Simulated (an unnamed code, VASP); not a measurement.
Two plane-wave programs on Na4Nb4PtO12

```xyz
21
Lattice="5.5239 0.0000 0.0000 0.0000 7.8120 0.0000 0.0000 0.0000 15.1429" Properties=species:S:1:pos:R:3 pbc="T T T"
Na    0.0000    0.0000    1.0000
Na    2.8000    0.0001    5.1192
Na    0.0000    3.9060    1.0000
Na    3.2653    3.9060    3.8441
Nb    2.7620    1.9530    1.0000
Nb    5.8417    1.9983    4.1241
Nb    2.7620    5.8590    1.0000
Nb    5.8416    5.8139    4.1241
O     2.7620    0.0000    1.0000
O     4.5781    1.9435    1.0510
O     1.9642    2.0159    2.6007
O     6.0952    0.0000    3.7237
O     1.2445    1.9464    5.8014
O     4.1254    1.8284    4.5197
O     2.7620    3.9060    1.0000
O     4.5781    5.8685    1.0510
O     1.9643    5.7962    2.6007
O     5.5905    3.9060    3.2992
O     1.2444    5.8656    5.8014
O     4.1253    5.9837    4.5198
Pt    1.2301    3.9060    5.8701
```

Alike in both runs: functional PBE; dispersion D3(BJ); k mesh 2 × 2 × 1; occupations fermi-dirac, width 0.02 eV; no spin polarisation.

The unnamed code relaxed the structure, and its values are those at the end. VASP's run is a single point on that final structure, the one shown.

```csv
,VASP,unnamed code
version,VASP 6.6.1,unnamed code
potentials or method,"VASP PAW PBE potentials, release 64 (Na_pv, Nb_sv, O, Pt)","scalar-relativistic, plane waves, PAW"
plane-wave cutoff (eV),520,420
valence electrons in the cell,162,178
```

The unnamed code gave:

* rms of the force components (eV/Å): 0.584
* dispersion energy (meV/atom): -145.6

Question: Which values does VASP return?

Answer: rms of the force components (eV/Å): 0.583; dispersion energy (meV/atom): -145.6.

The two sets of potentials don't hold the same shells in valence.

Caveats: the k mesh is coarse (spacing up to 0.57 Å⁻¹), so the values aren't converged. The runs have no spin-orbit coupling, so splittings on Pt are missing.

Cost of the runs:

|  | unnamed code | VASP |
| --- | --- | --- |
| wall time | 173 s | not given |
| run on | 2 threads | 1 core |
| processor | Intel Xeon 6975P-C (Granite Rapids) | AMD EPYC 9R45 (Zen 5) |
| launch command | `dft run input.yaml --threads 2 --pin off --max-ram 5120MiB --backend cpu --events-out ev --progress --plain --runs-dir out` | `mpirun -np 1 vasp_std > vasp.out` |

Each run was timed once on a host shared with other jobs, which can slow it. The unnamed code's time covers its whole relaxation, of 28 steps. The unnamed code was a development build.
